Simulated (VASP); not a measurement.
# Fe2As (P4/nmm) in VASP: further runs

Fe2As is run at these levels: r2SCAN; tasks: single point.

Program: VASP 6.6.1. These are calculated values, not measurements. Logs are shortened: lines on timing, memory, paths and dates and some standing lists are left out, and cuts for length are marked.

## 1. The cell of the first run

Symmetry: P4/nmm, No. 129, tetragonal system. The conventional cell has a = 3.648 Å, b = 3.648 Å, c = 6.008 Å, α = 90.00°, β = 90.00°, γ = 90.00°. Within 3.2 Å of Fe (site symmetry -4m2) lie 4 As at 2.42 Å and 8 Fe at 2.58 to 2.69 Å. Fe (site symmetry 4mm) has 5 As at 2.43 to 2.61 Å and 8 Fe at 2.69 to 3.29 Å within 3.3 Å. As (site symmetry 4mm) has 9 Fe at 2.42 to 2.61 Å within 3.2 Å.

## 2. Single point, r2SCAN

The input, POSCAR:

```
Fe2As
1.0
    3.6479590000      0.0000000000      0.0000000000
    0.0000000000      3.6479590000      0.0000000000
    0.0000000000      0.0000000000      6.0075160000
Fe As
4 2
Direct
    0.0000000000      0.0000000000      0.0000000000
    0.5000000000      0.5000000000      0.0000000000
    0.0000000000      0.5000000000      0.3300000000
    0.5000000000      0.0000000000      0.6700000000
    0.0000000000      0.5000000000      0.7350000000
    0.5000000000      0.0000000000      0.2650000000
```

The input, INCAR.step1:

```
SYSTEM = Fe2As
  PREC = Accurate
  ENCUT = 520
  ISMEAR = -1
  SIGMA = 0.0998
  LREAL = .False.
  LASPH = .True.
  NELM = 60
  NBANDS = 30
  GGA = PE
  ALGO = Normal
  EDIFF = 1E-4
  LWAVE = .True.
  LCHARG = .False.
```

The input, INCAR.step2:

```
SYSTEM = Fe2As
  PREC = Accurate
  ENCUT = 520
  EDIFF = 1E-6
  ISMEAR = -1
  SIGMA = 0.0998
  LREAL = .False.
  LASPH = .True.
  NELM = 60
  ALGO = Normal
  ISIF = 2
  LWAVE = .False.
  LCHARG = .False.
  METAGGA = R2SCAN
  LMIXTAU = .True.
  NBANDS = 30
  ISTART = 1
```

The input, KPOINTS:

```
regular mesh
0
Gamma
  5 5 3
  0 0 0
```

Potentials or basis: VASP PAW PBE potentials, release 64 (Fe, As).

Launch:

```
> cat potpaw_PBE.64/Fe/POTCAR potpaw_PBE.64/As/POTCAR > POTCAR
> cp INCAR.step1 INCAR
> mpirun -np 1 vasp_std > vasp.out
> cp INCAR.step2 INCAR
> mpirun -np 1 vasp_std > vasp.out
```

OUTCAR:

```text
SYSTEM = Fe2As
   PREC = Accurate
   ENCUT = 520
   EDIFF = 1E-6
   ISMEAR = -1
   LREAL = .False.
   LASPH = .True.
   NELM = 60
   ISIF = 2
   METAGGA = R2SCAN
   ISTART = 1

 ion  position               nearest neighbor table
   1  0.000  0.000  0.000-   5 2.42   6 2.42   5 2.42   6 2.42   2 2.58   2 2.58   2 2.58   2 2.58
                             3 2.69   4 2.69   3 2.69   4 2.69
   2  0.500  0.500  0.000-   5 2.42   6 2.42   6 2.42   5 2.42   1 2.58   1 2.58   1 2.58   1 2.58
                             3 2.69   3 2.69   4 2.69   4 2.69
   3  0.000  0.500  0.330-   5 2.43   6 2.61   6 2.61   6 2.61   6 2.61   1 2.69   2 2.69   2 2.69
                             1 2.69
   4  0.500  0.000  0.670-   6 2.43   5 2.61   5 2.61   5 2.61   5 2.61   1 2.69   1 2.69   2 2.69
                             2 2.69
   5  0.000  0.500  0.735-   1 2.42   2 2.42   1 2.42   2 2.42   3 2.43   4 2.61   4 2.61   4 2.61
                             4 2.61
   6  0.500  0.000  0.265-   1 2.42   2 2.42   2 2.42   1 2.42   4 2.43   3 2.61   3 2.61   3 2.61
                             3 2.61

  LATTYP: Found a simple tetragonal cell.
 ALAT       =     3.6479590000
 C/A-ratio  =     1.6468156577

  Lattice vectors:

 A1 = (   3.6479590000,   0.0000000000,   0.0000000000)
 A2 = (   0.0000000000,   3.6479590000,   0.0000000000)
 A3 = (   0.0000000000,   0.0000000000,   6.0075160000)

Analysis of symmetry for initial positions (statically):
=====================================================================
 Subroutine PRICEL returns:
 Original cell was already a primitive cell.

 Routine SETGRP: Setting up the symmetry group for a
 simple tetragonal supercell.

 Subroutine GETGRP returns: Found 16 space group operations
 (whereof  8 operations were pure point group operations)
 out of a pool of 16 trial point group operations.

The static configuration has the point symmetry D_2d.
 The point group associated with its full space group is D_4h.

Analysis of symmetry for dynamics (positions and initial velocities):
=====================================================================
 Subroutine PRICEL returns:
 Original cell was already a primitive cell.

 Routine SETGRP: Setting up the symmetry group for a
 simple tetragonal supercell.

 Subroutine GETGRP returns: Found 16 space group operations
 (whereof  8 operations were pure point group operations)
 out of a pool of 16 trial point group operations.

The dynamic configuration has the point symmetry D_2d.
 The point group associated with its full space group is D_4h.

 Subroutine INISYM returns: Found 16 space group operations
 (whereof  8 operations are pure point group operations),
 and found     1 'primitive' translations

----------------------------------------------------------------------------------------

                                     Primitive cell

  volume of cell :      79.9456

  direct lattice vectors                    reciprocal lattice vectors
     3.647959000  0.000000000  0.000000000     0.274125888  0.000000000  0.000000000
     0.000000000  3.647959000  0.000000000     0.000000000  0.274125888  0.000000000
     0.000000000  0.000000000  6.007516000     0.000000000  0.000000000  0.166458150

  length of vectors
     3.647959000  3.647959000  6.007516000     0.274125888  0.274125888  0.166458150

  position of ions in fractional coordinates (direct lattice)
     0.000000000  0.000000000  0.000000000
     0.500000000  0.500000000  0.000000000
     0.000000000  0.500000000  0.330000000
     0.500000000  0.000000000  0.670000000
     0.000000000  0.500000000  0.735000000
     0.500000000  0.000000000  0.265000000

  ion indices of the primitive-cell ions
   primitive index   ion index
                 1           1
                 2           2
                 3           3
                 4           4
                 5           5
                 6           6

----------------------------------------------------------------------------------------

 KPOINTS: regular mesh

Automatic generation of k-mesh.
 Grid dimensions read from file:
 generate k-points for:    5    5    3

 Generating k-lattice:

  Cartesian coordinates                     Fractional coordinates (reciprocal lattice)
     0.054825178  0.000000000  0.000000000     0.200000000  0.000000000  0.000000000
     0.000000000  0.054825178  0.000000000     0.000000000  0.200000000  0.000000000
     0.000000000  0.000000000  0.055486050     0.000000000  0.000000000  0.333333333

  Length of vectors
     0.054825178  0.054825178  0.055486050

  Shift w.r.t. Gamma in fractional coordinates (k-lattice)
     0.000000000  0.000000000  0.000000000

 Subroutine IBZKPT returns following result:
 ===========================================

 Found     12 irreducible k-points:

 Following reciprocal coordinates:
            Coordinates               Weight
  0.000000  0.000000  0.000000      1.000000
  0.200000  0.000000  0.000000      4.000000
  0.400000  0.000000  0.000000      4.000000
  0.200000  0.200000  0.000000      4.000000
  0.400000  0.200000  0.000000      8.000000
  0.400000  0.400000  0.000000      4.000000
  0.000000  0.000000  0.333333      2.000000
  0.200000  0.000000  0.333333      8.000000
  0.400000  0.000000  0.333333      8.000000
  0.200000  0.200000  0.333333      8.000000
  0.400000  0.200000  0.333333     16.000000
  0.400000  0.400000  0.333333      8.000000
   k-points           NKPTS =     12   k-points in BZ     NKDIM =     12   number of bands    NBANDS=     30
   number of dos      NEDOS =    301   number of ions     NIONS =      6
   total plane-waves  NPLWV =  37632
   dimension x,y,z NGX =    28 NGY =   28 NGZ =   48
   dimension x,y,z NGXF=    56 NGYF=   56 NGZF=   96
   ions per type =               4   2
   NGX,Y,Z   is equivalent  to a cutoff of  12.76, 12.76, 13.28 a.u.
   NGXF,Y,Z  is equivalent  to a cutoff of  25.52, 25.52, 26.57 a.u.
 SYSTEM =  Fe2As
   PREC   = accura    normal or accurate (medium, high low for compatibility)
   ISTART =      1    job   : 0-new  1-cont  2-samecut
   ICHARG =      0    charge: 1-file 2-atom 10-const
   ISPIN  =      1    spin polarized calculation?
   LNONCOLLINEAR =      F non collinear calculations
   LSORBIT =      F    spin-orbit coupling
   LASPH  =      T    aspherical Exc in radial PAW
   ENCUT  =  520.0 eV  38.22 Ry    6.18 a.u.   6.78  6.78 11.17*2*pi/ulx,y,z
   NELM   =     60;   NELMIN=  2; NELMDL=  0     # of ELM steps
   EDIFF  = 0.1E-05   stopping-criterion for ELM
   LREAL  =      F    real-space projection
   EDIFFG = 0.1E-04   stopping-criterion for IOM
   NSW    =      0    number of steps for IOM
   IBRION =     -1    ionic relax: 0-MD 1-quasi-New 2-CG
   NFREE  =      0    steps in history (QN), initial steepest desc. (CG)
   ISIF   =      2    stress and relaxation
   ISYM   =      2    0-nonsym 1-usesym 2-fastsym
   POTIM  = 0.5000    time-step for ionic-motion
   TEBEG  =    0.0;   TEEND  =   0.0 temperature during run
   PSTRESS=    0.0 pullay stress
   NELECT =      42.0000    total number of electrons
   NUPDOWN=      -1.0000    fix difference up-down
   EMIN   =  10.00;   EMAX   =-10.00  energy-range for DOS
   EFERMI =   0.00;   METHOD = LEGACY
   ISMEAR =    -1;   SIGMA  =   0.10  broadening in eV -4-tet -1-fermi 0-gaus
   EFERMI_NEDOS =   21; number of points for ismear=-14 and -15
   IALGO  =     38    algorithm
   IMIX   =      4    mixing-type and parameters
     AMIX     =   0.40;   BMIX     =  1.00
     AMIX_MAG =   1.60;   BMIX_MAG =  1.00
  volume/ion in A,a.u.               =      13.32        89.92
  Fermi-wavevector in a.u.,A,eV,Ry     =   1.320970  2.496272 23.741649  1.744962
  Thomas-Fermi vector in A             =   2.450758
   LORBIT       =      0    0 simple, 1 ext, 2 COOP (PROOUT), +10 PAW based schemes
   METAGGA = R2SCAN    functional components
   LHFCALC =     F    Hartree Fock is set to
   AEXX    =    0.0000 exact exchange contribution
   IVDW    =     0    specifies the selected vdW correction
   LEPSILON=     F    determine dielectric tensor
   LRPA    =     F    only Hartree local field effects (RPA)
 non-spin polarized calculation
  energy-cutoff  :      520.00
  volume of cell :       79.95
 maximum number of plane-waves:      2178
 NGX is ok and might be reduce to    28
   NGX = 13   NGY = 13   NGZ = 23

 number of electron      41.9999999 magnetization

 Free energy of the ion-electron system (eV)
  ---------------------------------------------------
  ext. energy  EPLUGINS =         0.00000000
  ---------------------------------------------------
  free energy    TOTEN  =       -83.91874257 eV

  energy without entropy =      -83.49746538  energy(sigma->0) =      -83.70810398

 E-fermi :   6.4933     XC(G=0): -13.0432

 val. band max:        6.4879086134   @ k =   0.4000   0.2000   0.0000
 cond. band min:       6.5117417767   @ k =   0.2000   0.0000   0.0000
 fundamental gap:      0.0238331633
 Fermi energy:         6.4933301045

 k-point     1 :       0.0000    0.0000    0.0000
  band No.  band energies     occupation
      1      -7.6577      2.00000
      2      -5.9350      2.00000
      3      -0.5454      2.00000
      4       2.0696      2.00000
      5       2.3879      2.00000
      6       2.3879      2.00000
[... 22 lines left out ...]
     29       9.3622      0.00000
     30      11.4666      0.00000

 k-point     2 :       0.2000    0.0000    0.0000
  band No.  band energies     occupation
      1      -7.2975      2.00000
      2      -5.7813      2.00000
      3      -0.1490      2.00000
      4       1.5473      2.00000
      5       1.6784      2.00000
      6       2.3939      2.00000
[... 22 lines left out ...]
     29      11.1687      0.00000
     30      11.5872      0.00000

 k-point     3 :       0.4000    0.0000    0.0000
  band No.  band energies     occupation
      1      -6.4023      2.00000
      2      -5.7058      2.00000
      3      -0.0006      2.00000
      4       0.2098      2.00000
      5       1.0300      2.00000
      6       2.0824      2.00000
[... 22 lines left out ...]
     29      11.8404      0.00000
     30      11.9550      0.00000

 k-point     4 :       0.2000    0.2000    0.0000
  band No.  band energies     occupation
      1      -6.9633      2.00000
      2      -5.6424      2.00000
      3       0.2277      2.00000
      4       1.2723      2.00000
      5       1.6367      2.00000
      6       1.9042      2.00000
[... 22 lines left out ...]
     29      12.4264      0.00000
     30      12.7782      0.00000

 k-point     5 :       0.4000    0.2000    0.0000
  band No.  band energies     occupation
      1      -6.1528      2.00000
      2      -5.5610      2.00000
      3       0.2445      2.00000
      4       0.2883      2.00000
      5       1.2441      2.00000
      6       2.0524      2.00000
[... 22 lines left out ...]
     29      11.3210      0.00000
     30      12.2303      0.00000
[... 130 lines left out ...]
     29      10.5021      0.00000
     30      11.5869      0.00000

 k-point    10 :       0.2000    0.2000    0.3333
  band No.  band energies     occupation
      1      -6.6698      2.00000
      2      -6.0119      2.00000
      3       0.2821      2.00000
      4       0.8630      2.00000
      5       1.8242      2.00000
      6       1.8708      2.00000
[... 22 lines left out ...]
     29      11.4722      0.00000
     30      12.8731      0.00000

 k-point    11 :       0.4000    0.2000    0.3333
  band No.  band energies     occupation
      1      -5.9818      2.00000
      2      -5.6791      2.00000
      3      -0.2032      2.00000
      4      -0.0336      2.00000
      5       1.6291      2.00000
      6       2.0875      2.00000
[... 22 lines left out ...]
     29      11.0302      0.00000
     30      11.2400      0.00000

 k-point    12 :       0.4000    0.4000    0.3333
  band No.  band energies     occupation
      1      -5.5292      2.00000
      2      -5.4022      2.00000
      3       0.1286      2.00000
      4       0.4578      2.00000
      5       1.1072      2.00000
      6       1.6883      2.00000
[... 22 lines left out ...]
     29      10.4680      0.00000
     30      11.0213      0.00000

------------------------ aborting loop because EDIFF is reached ----------------------------------------

  FORCE on cell =-STRESS in cart. coord.  units (eV):
  Direction    XX          YY          ZZ          XY          YZ          ZX
  --------------------------------------------------------------------------------------
  -------------------------------------------------------------------------------------
  Total       -8.0433854     -8.0433854    -12.3027521      0.0000000      0.0000000      0.0000000
  in kB     -161.1961363   -161.1961363   -246.5573887      0.0000000      0.0000000      0.0000000
  external PRESSURE =    -189.6498871 kB  Pullay stress =       0.0000000 kB

 VOLUME and BASIS-vectors are now :
 -----------------------------------------------------------------------------
  energy-cutoff  :      520.00
  volume of cell :       79.95
      direct lattice vectors                 reciprocal lattice vectors
     3.647959000  0.000000000  0.000000000     0.274125888  0.000000000  0.000000000
     0.000000000  3.647959000  0.000000000     0.000000000  0.274125888  0.000000000
     0.000000000  0.000000000  6.007516000     0.000000000  0.000000000  0.166458150

 POSITION                                       TOTAL-FORCE (eV/Angst)
 -----------------------------------------------------------------------------------
      0.00000      0.00000      0.00000         0.000000     -0.000000      0.000000
      1.82398      1.82398      0.00000         0.000000      0.000000      0.000000
      0.00000      1.82398      1.98248        -0.000000     -0.000000      0.036078
      1.82398      0.00000      4.02504         0.000000     -0.000000     -0.036078
      0.00000      1.82398      4.41552         0.000000     -0.000000      0.071275
      1.82398      0.00000      1.59199         0.000000     -0.000000     -0.071275
 -----------------------------------------------------------------------------------
    total drift:                                0.000000      0.000000      0.000000

  FREE ENERGIE OF THE ION-ELECTRON SYSTEM (eV)
  ---------------------------------------------------
  free  energy   TOTEN  =       -83.9187425721 eV

  energy  without entropy=      -83.4974653818  energy(sigma->0) =      -83.70810398
```

Wall time 2.1 min (1 thread of AMD EPYC 7R13 (Zen 3), shared host); peak memory 0.17 GiB.

What came out:

* Free energy: -83.9187 eV
* Pressure: -19.0 GPa
* Largest force: 0.071 eV/Å
* Band gap on the k mesh: zero (bands 21 and 22 overlap by 0.22 eV)

Forces in eV/Å, atoms in the order of the input:
```
Fe   0.000  0.000  0.000
Fe   0.000  0.000  0.000
Fe   0.000  0.000  0.036
Fe   0.000  0.000 -0.036
As   0.000  0.000  0.071
As   0.000  0.000 -0.071
```

Levels at points of the mesh, in eV from the Fermi level:
```
           k point  band 18  band 19  band 20  band 21  band 22  band 23  band 24  band 25
(0.00, 0.00, 0.00)    -0.62    -0.04    -0.04     0.03     0.04     0.04     0.21     1.12
```

Caveat: the stress differs along the axes, from -25 to -16 GPa; the PAW data sets were made with another functional, which shifts forces and pressure a little; the run has no spin polarisation.

[end of part 1 of 2]

The gap in the log of VASP goes by the Fermi energy; the results here count the filled bands.